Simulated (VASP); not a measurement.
# GW-BSE spectrum of GaSe, part 2 of 4

What does the electron-hole attraction do to the spectrum of GaSe? The cell has space group P6_3/mmc. The start is a cell from a database of measured crystal structures.

VASP 6.6.1, plane waves and PAW; the level of theory is named at each step.

So far. Step 2 (Relaxation): At LDA, with these data sets, the largest force is down to 0.0038 eV/Å.

The database entry behind the starting cell differs from later determinations by our own check (a about 0.4 % short), so it need not match the best structure at ambient conditions.

### Step 3. Ground state

This step: LDA; plane waves and PAW (Se_GW, Ga_d_GW) (VASP 6.6.1).

The orbitals come from a self-consistent LDA run with a tight EDIFF and a narrow smearing. KPOINTS_OPT adds the bands along a path, which shows whether the mesh holds the band edges.

File INCAR:

```
SYSTEM = GaSe
PREC = Accurate
ENCUT = 430
EDIFF = 1E-08
NELM = 100
ISMEAR = 0
SIGMA = 0.01
LREAL = .FALSE.
ALGO = Normal
GGA = CA
NBANDS = 47
LORBIT = 11
LWAVE = .TRUE.
LCHARG = .FALSE.
KPAR = 4
```

File POSCAR:

```
GaSe
1.0
    3.7420000000      0.0000000000      0.0000000000
   -1.8710000000      3.2406670610      0.0000000000
    0.0000000000      0.0000000000     15.9190000000
Se Ga
4 4
Direct
    0.3333333333      0.6666666667      0.6016536706
    0.6666666667      0.3333333333      0.1016536706
    0.3333333333      0.6666666667      0.8983463294
    0.6666666667      0.3333333333      0.3983463294
    0.3333333333      0.6666666667      0.1742655395
    0.6666666667      0.3333333333      0.6742655395
    0.3333333333      0.6666666667      0.3257344605
    0.6666666667      0.3333333333      0.8257344605
```

File KPOINTS:

```
Automatic mesh
0
Gamma
6 6 1
0 0 0
```

File KPOINTS_OPT:

```
Line mode
8
Line-mode
Reciprocal
  0.00000000   0.00000000   0.00000000 GAMMA
  0.50000000   0.00000000   0.00000000 M

  0.50000000   0.00000000   0.00000000 M
  0.33333333   0.33333333   0.00000000 K

  0.33333333   0.33333333   0.00000000 K
  0.00000000   0.00000000   0.00000000 GAMMA

  0.00000000   0.00000000   0.00000000 GAMMA
  0.00000000   0.00000000   0.50000000 A

  0.00000000   0.00000000   0.50000000 A
  0.50000000   0.00000000   0.50000000 L

  0.50000000   0.00000000   0.50000000 L
  0.33333333   0.33333333   0.50000000 H

  0.33333333   0.33333333   0.50000000 H
  0.00000000   0.00000000   0.50000000 A

  0.50000000   0.00000000   0.50000000 L
  0.50000000   0.00000000   0.00000000 M

  0.33333333   0.33333333   0.00000000 K
  0.33333333   0.33333333   0.50000000 H
```

Potentials, in the order of the species: Se_GW and Ga_d_GW (LDA family, release 64).

Command:

```
$ mpirun -np 8 vasp_std
```

The log of the run:

```text
[banner, memory and clock lines left out]
running    8 mpi-ranks, on    1 nodes
 distrk:  each k-point on    2 cores,    4 groups
 distr:  one band on    1 cores,    2 groups

 POSCAR found type information on POSCAR SeGa
 POSCAR found :  2 types and       8 ions
 [... a notice as in an earlier step ...]

 LDA part: xc-table for (Slater(with rela. corr.)+CA(PZ))
 , standard interpolation
|                                                                             |
|           W    W    AA    RRRRR   N    N  II  N    N   GGGG   !!!           |
|           W    W   A  A   R    R  NN   N  II  NN   N  G    G  !!!           |
|           W    W  A    A  R    R  N N  N  II  N N  N  G       !!!           |
|           W WW W  AAAAAA  RRRRR   N  N N  II  N  N N  G  GGG   !            |
|           WW  WW  A    A  R   R   N   NN  II  N   NN  G    G                |
|           W    W  A    A  R    R  N    N  II  N    N   GGGG   !!!           |
|                                                                             |
|     The number of bands has been changed from the values supplied in        |
|     The orbitals not found in the WAVECAR file will be initialized with     |
|     random numbers, which is usually adequate. For correlated               |
|     calculations, however, you should redo the groundstate calculation.     |
|     I found NBANDS = 47. Now, NBANDS = 48.                                  |
|                                                                             |

 POSCAR, INCAR and KPOINTS ok, starting setup
 FFT: planning ... GRIDC
 FFT: planning ... GRID_SOFT
 FFT: planning ... GRID
 WAVECAR not read
 entering main loop
       N       E                     dE             d eps       ncg     rms          rms(c)
DAV:   1     0.801504862656E+03    0.80150E+03   -0.33075E+04   672   0.169E+03
DAV:   2     0.802586349581E+02   -0.72125E+03   -0.69851E+03   768   0.489E+02
DAV:   3    -0.276247275368E+02   -0.10788E+03   -0.10521E+03   856   0.226E+02
DAV:   4    -0.357872596270E+02   -0.81625E+01   -0.81185E+01   992   0.596E+01
DAV:   5    -0.360703585946E+02   -0.28310E+00   -0.28293E+00   952   0.110E+01    0.822E+00
DAV:   6    -0.354969632506E+02    0.57340E+00   -0.90351E-01  1032   0.163E+01    0.474E+00
DAV:   7    -0.353569214049E+02    0.14004E+00   -0.60763E-01   872   0.362E+00    0.904E-01
DAV:   8    -0.353545363912E+02    0.23850E-02   -0.42771E-02   944   0.181E+00    0.222E-01
DAV:   9    -0.353531871159E+02    0.13493E-02   -0.11189E-02   904   0.104E+00    0.625E-02
DAV:  10    -0.353532149496E+02   -0.27834E-04   -0.17508E-03   992   0.559E-01    0.232E-02
DAV:  11    -0.353532097169E+02    0.52326E-05   -0.25976E-04  1000   0.233E-01    0.126E-02
DAV:  12    -0.353532131181E+02   -0.34012E-05   -0.28037E-05   912   0.311E-02    0.411E-03
DAV:  13    -0.353532133880E+02   -0.26987E-06   -0.33667E-06  1000   0.148E-02    0.156E-03
DAV:  14    -0.353532133912E+02   -0.31996E-08   -0.29057E-07  1072   0.508E-03    0.595E-04
DAV:  15    -0.353532133828E+02    0.84146E-08   -0.14569E-07   936   0.551E-03    0.177E-04
DAV:  16    -0.353532133831E+02   -0.26375E-09   -0.55807E-09   456   0.603E-04
   1 F= -.35353213E+02 E0= -.35353213E+02  d E =-.166996E-27
 Start KPOINTS_OPT (optional k-point list driver)
k-point batch [1-7\72]
       N       E                     dE             ncg
DAV:   1     0.211991568939E+04   -0.37269E+04      688
DAV:   2    -0.297871846077E+04   -0.50986E+04      752
DAV:   3    -0.379791871618E+04   -0.81920E+03      864
DAV:   4    -0.385814838182E+04   -0.60230E+02     1024
DAV:   5    -0.385988842423E+04   -0.17400E+01      936
DAV:   6    -0.385996923395E+04   -0.80810E-01     1016
DAV:   7    -0.385997150573E+04   -0.22718E-02      928
DAV:   8    -0.385997159307E+04   -0.87334E-04      992
DAV:   9    -0.385997159626E+04   -0.31942E-05      952
DAV:  10    -0.385997159639E+04   -0.12560E-06      912
DAV:  11    -0.385997159639E+04   -0.51591E-08      576
[...]
k-point batch [71-72\72]
       N       E                     dE             ncg
DAV:   1     0.127211135136E+05   -0.44015E+04      192
DAV:   2     0.112980893281E+05   -0.14230E+04      216
DAV:   3     0.110869920415E+05   -0.21110E+03      240
DAV:   4     0.110714056936E+05   -0.15586E+02      296
DAV:   5     0.110710590391E+05   -0.34665E+00      272
DAV:   6     0.110710473126E+05   -0.11726E-01      272
DAV:   7     0.110710467025E+05   -0.61011E-03      288
DAV:   8     0.110710466905E+05   -0.11972E-04      288
DAV:   9     0.110710466901E+05   -0.39992E-06      296
DAV:  10     0.110710466901E+05   -0.12973E-07      216
DAV:  11     0.110710466901E+05   -0.84765E-09      160
 writing wavefunctions
```

Wall time 2.1 min (8 MPI ranks of Intel Xeon Platinum 8375C at 2.90GHz (Ice Lake), shared host); peak memory 1.7 GiB.

OUTCAR, selected parts (step 3):

```text
 Found      7 irreducible k-points:

   k-points           NKPTS =      7   k-points in BZ     NKDIM =      7   number of bands    NBANDS=     48

   dimension x,y,z NGX =    28 NGY =   28 NGZ =  108
   dimension x,y,z NGXF=    56 NGYF=   56 NGZF=  216

   ENCUT  =  430.0 eV  31.60 Ry    5.62 a.u.   6.33  6.33 26.92*2*pi/ulx,y,z

   NELECT =      76.0000    total number of electrons

 E-fermi :   3.4615

 k-point     1 :       0.0000    0.0000    0.0000
  band No.  band energies     occupation
    ...
     34       2.0082      2.00000
     35       2.0082      2.00000
     36       2.1361      2.00000
     37       2.1361      2.00000
     38       3.3872      2.00000
     39       4.1454      0.00000
     40       5.1167      0.00000
     41       5.3659      0.00000
     42       5.5101      0.00000
     43       7.2019      0.00000
    ...

 k-point     2 :       0.1667    0.0000    0.0000
  band No.  band energies     occupation
    ...
     34       1.5720      2.00000
     35       1.6043      2.00000
     36       1.7703      2.00000
     37       2.1474      2.00000
     38       3.0781      2.00000
     39       5.5229      0.00000
     40       5.6791      0.00000
     41       5.8595      0.00000
     42       6.0119      0.00000
     43       7.1934      0.00000
    ...

  Total       -1.4009680     -1.4009680     -0.6547811      0.0000000     -0.0000000     -0.0000000
  in kB      -11.6274586    -11.6274586     -5.4344144      0.0000000     -0.0000000     -0.0000000
  external PRESSURE =      -9.5631106 kB  Pullay stress =       0.0000000 kB

  energy-cutoff  :      430.00
  volume of cell :      193.04
      direct lattice vectors                 reciprocal lattice vectors
     3.742000000  0.000000000  0.000000000     0.267236772  0.154289222  0.000000000
    -1.871000000  3.240667061  0.000000000     0.000000000  0.308578444  0.000000000
     0.000000000  0.000000000 15.919000000     0.000000000  0.000000000  0.062818016

 POSITION                                       TOTAL-FORCE (eV/Angst)
 -----------------------------------------------------------------------------------
     -0.00000      2.16044      9.57772         0.000000      0.000000      0.020914
      1.87100      1.08022      1.61822        -0.000000      0.000000      0.020914
     -0.00000      2.16044     14.30078         0.000000      0.000000     -0.020914
      1.87100      1.08022      6.34128        -0.000000      0.000000     -0.020914
     -0.00000      2.16044      2.77413        -0.000000     -0.000000     -0.007259
      1.87100      1.08022     10.73363        -0.000000      0.000000     -0.007259
     -0.00000      2.16044      5.18537        -0.000000     -0.000000      0.007259
      1.87100      1.08022     13.14487        -0.000000      0.000000      0.007259
 -----------------------------------------------------------------------------------
    total drift:                               -0.000000      0.000000      0.000000

  FREE ENERGIE OF THE ION-ELECTRON SYSTEM (eV)
  ---------------------------------------------------
  free  energy   TOTEN  =       -35.3532133831 eV

  energy  without entropy=      -35.3532133831  energy(sigma->0) =      -35.35321338

 total charge
# of ion       s       p       d       tot
------------------------------------------
    1        1.463   2.320   0.032   3.816
    2        1.463   2.320   0.032   3.816
    3        1.463   2.320   0.032   3.816
    4        1.463   2.320   0.032   3.816
    5        0.903   0.771   9.949  11.623
    6        0.903   0.771   9.949  11.623
    7        0.903   0.771   9.949  11.623
    8        0.903   0.771   9.949  11.623
--------------------------------------------------
tot          9.467  12.363  39.925  61.755

[... 3 parts as in an earlier step ...]

[... 7 further parts left out ...]
```

This step gave:

```yaml
free_energy_toten: -35.35 eV
fermi_energy: 3.462 eV
pressure: -0.9563 GPa
least_gap_on_mesh_and_path: 0.7582 eV
least_direct_gap_on_mesh_and_path: 0.7582 eV
```

The highest empty bands on the path are converged less tightly, to about 0.1 eV. The electronic bands at the labelled points (eV, zero at the valence-band top; v1 is the highest filled band, c1 the lowest empty one):

```csv
point,v4,v3,v2,v1,c1,c2,c3,c4
Γ,-1.38,-1.25,-1.25,0.00,0.76,1.73,1.98,2.12
0.43 of the way,-1.98,-1.80,-1.21,-0.56,1.89,2.29,2.35,2.36
M,-2.54,-2.47,-2.33,-1.94,0.95,1.11,1.63,1.75
0.43 of the way,-2.73,-2.53,-2.20,-1.94,1.69,1.81,2.00,2.50
K,-2.34,-2.34,-2.34,-2.34,1.30,1.94,2.64,2.64
0.57 of the way,-2.29,-2.25,-1.15,-0.71,2.47,2.69,2.79,2.84
Γ,-1.38,-1.25,-1.25,0.00,0.76,1.73,1.98,2.12
0.57 of the way,-1.33,-1.26,-1.26,-0.44,1.10,1.63,2.00,2.09
A,-1.29,-1.29,-0.94,-0.94,1.42,1.42,2.04,2.04
0.43 of the way,-1.86,-1.86,-0.79,-0.79,2.02,2.02,2.39,2.39
L,-2.54,-2.54,-2.24,-2.24,1.26,1.26,1.45,1.45
0.43 of the way,-2.48,-2.48,-2.15,-2.15,1.85,1.85,2.10,2.10
H,-2.75,-2.75,-2.03,-2.03,1.57,1.57,2.48,2.48
0.43 of the way,-2.71,-2.71,-1.23,-1.23,2.53,2.53,2.75,2.75
A,-1.29,-1.29,-0.94,-0.94,1.42,1.42,2.04,2.04
jump to L,-2.54,-2.54,-2.24,-2.24,1.26,1.26,1.45,1.45
0.43 of the way,-2.50,-2.43,-2.43,-2.05,1.06,1.25,1.49,1.64
M,-2.54,-2.47,-2.33,-1.94,0.95,1.11,1.63,1.75
jump to K,-2.34,-2.34,-2.34,-2.34,1.30,1.94,2.64,2.64
0.43 of the way,-2.57,-2.57,-2.15,-2.15,1.36,1.84,2.57,2.57
H,-2.75,-2.75,-2.03,-2.03,1.57,1.57,2.48,2.48
```

Of the projections kept (Se, Ga), the largest for each band there; the rest of the weight can lie on other orbitals:

```csv
point,v4,v3,v2,v1,c1,c2,c3,c4
Γ,Se 0.85,Se 0.84,Se 0.84,Se 0.72,Ga 0.52,Se 0.57,Ga 0.65,Ga 0.69
M,Se 0.51,Se 0.76,Se 0.82,Se 0.50,Ga 0.65,Se 0.50,Ga 0.54,Ga 0.57
K,Se 0.85,Se 0.85,Ga 0.60,Ga 0.60,Ga 0.57,Se 0.52,Ga 0.61,Ga 0.61
Γ,Se 0.85,Se 0.84,Se 0.84,Se 0.72,Ga 0.52,Se 0.57,Ga 0.65,Ga 0.69
A,Se 0.84,Se 0.84,Se 0.66,Se 0.66,Se 0.56,Se 0.56,Ga 0.67,Ga 0.67
L,Se 0.76,Se 0.76,Se 0.50,Se 0.50,Ga 0.60,Ga 0.60,Ga 0.53,Ga 0.53
```

The cell has a gap of 0.758 eV on mesh and path. Spin-orbit coupling is left out, which can shift or reorder these edges.

### Step 4. Empty bands

ALGO = Exact makes the empty bands from the converged ground state in one step. LOPTICS writes the k-derivatives of the orbitals (WAVEDER), which give the long-wavelength limit of the screening.

File INCAR:

```
SYSTEM = GaSe
PREC = Accurate
ENCUT = 430
ISMEAR = 0
SIGMA = 0.01
LREAL = .FALSE.
GGA = CA
NBANDS = 440
ALGO = Exact
NELM = 1
LWAVE = .TRUE.
LCHARG = .FALSE.
LOPTICS = .TRUE.
NEDOS = 1000
CSHIFT = 0.1
```

POSCAR is that of step 3.

KPOINTS is that of step 3.

Command:

```
$ mpirun -np 8 vasp_std
```

The log of the run:

```text
[banner, memory and clock lines left out]
running    8 mpi-ranks, on    1 nodes
 distrk:  each k-point on    8 cores,    1 groups
 distr:  one band on    1 cores,    8 groups

 POSCAR found type information on POSCAR SeGa
 POSCAR found :  2 types and       8 ions
 [... a notice as in an earlier step ...]

 LDA part: xc-table for (Slater(with rela. corr.)+CA(PZ))
 , standard interpolation
 found WAVECAR, reading the header
  number of bands has changed, file:    48 present:   440
  trying to continue reading WAVECAR, but it might fail
 POSCAR, INCAR and KPOINTS ok, starting setup
 FFT: planning ... GRIDC
 FFT: planning ... GRID_SOFT
 FFT: planning ... GRID
 reading WAVECAR
 random initialization beyond band           48
 the WAVECAR file was read successfully
 initial charge from wavefunction
 entering main loop
       N       E                     dE             d eps       ncg     rms          rms(c)
DIA:   1    -0.353532133838E+02   -0.35353E+02    0.00000E+00     0   0.000E+00
   1 F= -.35353213E+02 E0= -.35353213E+02  d E =-.178344E-12
 writing wavefunctions
 optical routines
 imaginary and real dielectric function
 recalculating local potential from charge density
 direction            1
 direction            2
 direction            3
```

Wall time 3.3 min (8 MPI ranks); peak memory 4.3 GiB.

Parts of OUTCAR (step 4):

```text
 Found      7 irreducible k-points:

   k-points           NKPTS =      7   k-points in BZ     NKDIM =      7   number of bands    NBANDS=    440

   NELECT =      76.0000    total number of electrons

 E-fermi :   3.4326

 k-point     2 :       0.1667    0.0000    0.0000
  band No.  band energies     occupation
    ...
     34       1.5720      2.00000
     35       1.6043      2.00000
     36       1.7703      2.00000
     37       2.1474      2.00000
     38       3.0780      2.00000
     39       5.5229      0.00000
     40       5.6791      0.00000
     41       5.8595      0.00000
     42       6.0119      0.00000
     43       7.1934      0.00000
    ...

 k-point     4 :       0.5000    0.0000    0.0000
  band No.  band energies     occupation
    ...
     34       0.7154      2.00000
     35       0.8485      2.00000
     36       0.9161      2.00000
     37       1.0549      2.00000
     38       1.4472      2.00000
     39       4.3363      0.00000
     40       4.4979      0.00000
     41       5.0184      0.00000
     42       5.1413      0.00000
     43       6.8897      0.00000
    ...

  Total       -1.4006436     -1.4006436     -0.6545595      0.0000000      0.0000000     -0.0000000
  in kB      -11.6247665    -11.6247665     -5.4325749      0.0000000      0.0000000     -0.0000000
  external PRESSURE =      -9.5607026 kB  Pullay stress =       0.0000000 kB

 POSITION                                       TOTAL-FORCE (eV/Angst)
 -----------------------------------------------------------------------------------
     -0.00000      2.16044      9.57772         0.000000     -0.000000      0.020943
      1.87100      1.08022      1.61822        -0.000000      0.000000      0.020943
     -0.00000      2.16044     14.30078        -0.000000     -0.000000     -0.020943
      1.87100      1.08022      6.34128         0.000000      0.000000     -0.020943
     -0.00000      2.16044      2.77413         0.000000      0.000000     -0.007213
      1.87100      1.08022     10.73363        -0.000000     -0.000000     -0.007213
     -0.00000      2.16044      5.18537         0.000000      0.000000      0.007213
      1.87100      1.08022     13.14487        -0.000000      0.000000      0.007213
 -----------------------------------------------------------------------------------
    total drift:                               -0.000000      0.000000      0.000000

  FREE ENERGIE OF THE ION-ELECTRON SYSTEM (eV)
  ---------------------------------------------------
  free  energy   TOTEN  =       -35.3532133838 eV

  energy  without entropy=      -35.3532133838  energy(sigma->0) =      -35.35321338

 plasma frequency squared (from intraband transitions) (eV^2)
  --------------------------------------------------------------------------------------
       0.000       0.000      -0.000
       0.000       0.000       0.000
      -0.000       0.000       0.000

[... 12 parts as in an earlier step ...]

[... 1 further part left out ...]
```

The gap is read on the k-mesh alone, so it is an upper bound where the band edges lie off the mesh.

A gap read on the k-mesh alone can miss the band edges.

This step gave:

| Item | Value |
| --- | --- |
| gap on the k-mesh | 0.7582 eV |
| least direct gap on the k-mesh | 0.7582 eV |

WAVECAR now holds 440 bands for 76 electrons. Its independent-particle dielectric tensor has xx, yy, zz = 10.3, 10.3, 16.7 on this mesh, which isn't tested for convergence in mesh or bands and lacks local fields.

(Continued in part 3 of 4.)

[Lines on the potential files, build, host, timing and source positions are cut from VASP's logs without a mark.]

[Logs are printed without paths, hosts, clocks, repeated set-up lines and the standing remarks that a program may print on its own settings, such as how far it seeks lower states.]

[Hosts, paths, dates, database ids (printed as entryN), source tags and the programs' standing remarks are cut or masked in the printed files.]

[Pressures printed for these runs are not shown converged in the cutoff: they can be off by several GPa and have the wrong sign.]

[In band tables of VASP the shares of atoms and orbitals are scaled to a sum of 1 inside the atoms' spheres.]
